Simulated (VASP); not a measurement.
# MoS₂, A layer in an electric field: which settings are enough?

MoS₂, sheet, 3 atoms in the cell. SCAN; PAW potentials Mo_sv, S (PBE set). VASP 6.6.1.

Wanted: polarisability along the normal within 2 %.

In-plane mesh in multiples of three: yes; Starting cell: layer relaxed first with the same functional; Layers: 1.

POSCAR of the starting run:
```
MoS2
1.0
    3.1739772104      0.0000000000      0.0000000000
   -1.5869886052      2.7487448952      0.0000000000
    0.0000000000      0.0000000000     17.1036009985
Mo S
1 2
Direct
    0.0000000000      1.0000000000      0.5000000000
    0.3333333334      0.6666666666      0.5907294610
    0.3333333334      0.6666666666      0.4092705390
```

The series start from field step (eV/A): 0.05; vacuum (Å): 14; SCF threshold EDIFF (eV): 1e-7; Cutoff ENCUT (eV): 340; k spacing (1/Å): 0.25; PREC: Accurate; ALGO: Normal. Each series keeps the choices made before it, and each single choice may use up half of a tolerance.

## Field step (eV/A)

| Field step (eV/A) | Polarisability along the normal (Å³ per cell) | Time (s) |
|---|---|---|
| 0.3 | 3.496 | 263 |
| 0.1 | 3.494 | 236 |
| 0.05 | 3.491 | 228 |
| 0.02 | 3.495 | 246 |
| 0.01 (reference) | 3.495 | 263 |

Chosen: 0.3, the loosest value from which every tighter one stays within half of the tolerance.

## Vacuum (Å)

| Vacuum (Å) | Polarisability along the normal (Å³ per cell) | Time (s) |
|---|---|---|
| 6 | 3.425 | 60 |
| 8 | 3.486 | 82 |
| 11 | 3.495 | 130 |
| 14 (reference) | 3.496 | 263 |
| 18 | no result | 394 |
| 24 | no result | 508 |

Chosen: 8.

## SCF threshold EDIFF (eV)

| SCF threshold EDIFF (eV) | Polarisability along the normal (Å³ per cell) | Time (s) |
|---|---|---|
| 0.0001 | 3.48 | 57 |
| 1e-5 | 3.483 | 68 |
| 1e-6 | 3.486 | 77 |
| 1e-7 | 3.486 | 82 |
| 1e-8 (reference) | 3.486 | 95 |

Chosen: 0.0001.

## Cutoff ENCUT (eV)

| Cutoff ENCUT (eV) | Polarisability along the normal (Å³ per cell) | Time (s) |
|---|---|---|
| 210 | 3.47 | 30 |
| 260 | 3.478 | 46 |
| 300 | 3.478 | 45 |
| 340 | 3.48 | 57 |
| 390 | 3.479 | 60 |
| 470 (reference) | 3.475 | 68 |

Chosen: 210.

## k spacing (1/Å)

| k spacing (1/Å) | Polarisability along the normal (Å³ per cell) | Time (s) |
|---|---|---|
| 0.7 | 3.47 | 23 |
| 0.45 | 3.47 | 22 |
| 0.25 | 3.47 | 30 |
| 0.16 (reference) | 3.47 | 35 |

Chosen: 0.7.

## PREC

| PREC | Polarisability along the normal (Å³ per cell) | Time (s) |
|---|---|---|
| Accurate | 3.47 | 23 |
| Normal | 3.476 | 19 |

Chosen: Accurate; no other choice that stays within half of the tolerance saves 30 % of the time.

## ALGO

| ALGO | Polarisability along the normal (Å³ per cell) | Time (s) |
|---|---|---|
| Normal | 3.47 | 23 |
| Fast | 3.455 | 24 |
| All | 3.485 | 29 |

Chosen: Normal.

## All choices together

| Input | Polarisability along the normal (Å³ per cell) | Time (s) |
|---|---|---|
| no dipole correction of the potential, program defaults (naive) | 0 | 33 |
| chosen settings | 3.47 | 23 |
| reference settings throughout | 3.494 | 475 |

The tolerance is met.

## The input

INCAR.step1:
```
PREC = Accurate
ENCUT = 210
EDIFF = 1E-4
ISMEAR = 0
SIGMA = 0.02
LREAL = False
LASPH = True
ALGO = Normal
NELM = 150
LWAVE = False
LCHARG = False
METAGGA = SCAN
LMIXTAU = True
KPAR = 4
LDIPOL = True
IDIPOL = 3
DIPOL = 0.5 0.5 0.5
AMIN = 0.01
EFIELD = -0.3
```

INCAR.step2, as INCAR.step1 but for:
```
- EFIELD = -0.3
```

INCAR.step3 change the same tags: EFIELD = 0.3.

KPOINTS:
```
Automatic mesh
0
Gamma
  6 6 1
  0 0 0
```

POSCAR:
```
MoS2
1.0
    3.1739772104      0.0000000000      0.0000000000
   -1.5869886052      2.7487448952      0.0000000000
    0.0000000000      0.0000000000     11.1036009985
Mo S
1 2
Direct
    0.0000000000      1.0000000000      0.5000000000
    0.3333333334      0.6666666666      0.6397565078
    0.3333333334      0.6666666666      0.3602434922
```

Commands (each step's output is kept before the next begins):
```
cat potpaw_PBE.64/Mo_sv/POTCAR potpaw_PBE.64/S/POTCAR > POTCAR
cp INCAR.step1 INCAR
mpirun -np 4 vasp_std > vasp.out
rm WAVECAR CHG
cp INCAR.step2 INCAR
mpirun -np 4 vasp_std > vasp.out
rm WAVECAR CHG
cp INCAR.step3 INCAR
mpirun -np 4 vasp_std > vasp.out
```

The chosen input took VASP 6.6.1 23 s on 4 cores (Intel Xeon 6975P-C (Granite Rapids)), a shared host.

## An input that fails: field so strong that electrons leave into the vacuum

The electronic loop stops at its limit of 60 steps.

Field step (eV/Å): 0.05 becomes 1.

Changed tags against the starting input:
```
- NELM = 150
- EFIELD = -0.05
+ NELM = 60
+ EFIELD = -1.0
```
